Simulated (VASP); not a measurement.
Wanted: the native input for a VASP 6.6.1 run.

```yaml
Task: RPA correlation energy
Functional: PBE
Potentials_or_basis: VASP PAW PBE potentials, release 64 (Y_sv_GW, S_GW)
Cutoff: 400 eV
k_mesh: 4 × 4 × 4
Occupations: gaussian, width 0.05 eV
Spin: no spin polarisation
Cutoff_of_the_response_function: 250
Frequency_points: 12
Further_INCAR_settings: ALGO = ACFDT; EDIFF = 1e-08; NBANDS = 754
```

The system is YS.

```
CELL_PARAMETERS angstrom
0.00000 2.74365 2.74365
2.74365 0.00000 2.74365
2.74365 2.74365 0.00000
ATOMIC_POSITIONS crystal
Y 0.50000 0.50000 0.50000
S 0.00000 0.00000 0.00000
```

The input as run:

POSCAR

```
YS
1.0
    0.0000000000      2.7436500000      2.7436500000
    2.7436500000      0.0000000000      2.7436500000
    2.7436500000      2.7436500000      0.0000000000
Y S
1 1
Direct
    0.5000000000      0.5000000000      0.5000000000
    0.0000000000      0.0000000000      0.0000000000
```

INCAR.step1

```
PREC     = Accurate       # precision mode
ENCUT    = 400            # plane-wave cutoff, eV
EDIFF    = 1E-8           # SCF threshold, eV
ISMEAR   = 0              # smearing method
SIGMA    = 0.05           # smearing width, eV
LREAL    = F              # projectors in reciprocal space
LASPH    = T              # aspherical terms in the spheres
NELM     = 60             # most SCF steps
ALGO     = Normal         # electronic algorithm
LWAVE    = T              # write WAVECAR
LCHARG   = F              # write CHGCAR
GGA      = PE             # functional
```

INCAR.step2

```
PREC     = Accurate       # precision mode
ENCUT    = 400            # plane-wave cutoff, eV
EDIFF    = 1E-8           # SCF threshold, eV
ISMEAR   = 0              # smearing method
SIGMA    = 0.05           # smearing width, eV
LREAL    = F              # projectors in reciprocal space
LASPH    = T              # aspherical terms in the spheres
NELM     = 1              # most SCF steps
ALGO     = EIGENVAL       # electronic algorithm
LWAVE    = F              # write WAVECAR
LCHARG   = F              # write CHGCAR
GGA      = PE             # functional
LHFCALC  = T              # exact exchange
AEXX     = 1.0            # exact-exchange fraction
ALDAC    = 0.0          
AGGAC    = 0.0          
ISTART   = 1            
PRECFOCK = Fast
```

INCAR.step3

```
PREC     = Accurate       # precision mode
ENCUT    = 400            # plane-wave cutoff, eV
EDIFF    = 1E-8           # SCF threshold, eV
ISMEAR   = 0              # smearing method
SIGMA    = 0.05           # smearing width, eV
LREAL    = F              # projectors in reciprocal space
LASPH    = T              # aspherical terms in the spheres
NELM     = 1              # most SCF steps
ALGO     = Exact          # electronic algorithm
LWAVE    = T              # write WAVECAR
LCHARG   = F              # write CHGCAR
GGA      = PE             # functional
NBANDS   = 754            # bands
LOPTICS  = T              # frequency-dependent dielectric function
ISTART   = 1
```

INCAR.step4

```
PREC     = Accurate       # precision mode
ENCUT    = 400            # plane-wave cutoff, eV
EDIFF    = 1E-8           # SCF threshold, eV
ISMEAR   = 0              # smearing method
SIGMA    = 0.05           # smearing width, eV
LREAL    = F              # projectors in reciprocal space
LASPH    = T              # aspherical terms in the spheres
NELM     = 60             # most SCF steps
ALGO     = ACFDT          # electronic algorithm
LWAVE    = F              # write WAVECAR
LCHARG   = F              # write CHGCAR
GGA      = PE             # functional
NBANDS   = 754            # bands
ENCUTGW  = 250            # cutoff of the response function
NOMEGA   = 12             # frequency points
ISTART   = 1            
PRECFOCK = Fast
```

KPOINTS

```
regular mesh
0
Gamma
  4 4 4
```

Potentials or basis: VASP PAW PBE potentials, release 64 (Y_sv_GW, S_GW).

Run with:

```sh
$ cat potpaw_PBE.64/Y_sv_GW/POTCAR potpaw_PBE.64/S_GW/POTCAR > POTCAR
$ cp INCAR.step1 INCAR
$ mpirun -np 1 vasp_std > vasp.out
$ cp INCAR.step2 INCAR
$ mpirun -np 1 vasp_std > vasp.out
$ cp INCAR.step3 INCAR
$ mpirun -np 1 vasp_std > vasp.out
$ cp INCAR.step4 INCAR
$ mpirun -np 1 vasp_std > vasp.out
```

It gave:

```
Band gap on the k mesh, mean-field level : none (metal or under the smearing width)
RPA correlation energy                   : -13.450 eV/atom
RPA total energy per cell                : -55.010 eV
RPA correlation energy per cell          : -26.900 eV
```

Caveat: the k mesh is coarse (spacing up to 0.50 Å⁻¹), so the values aren't converged; the ground state has no gap, which makes the many-body step unreliable.

Wall time 24 min on 1 thread of AMD EPYC 9R45 (Zen 5), on a shared host, peak memory 0.79 GiB.
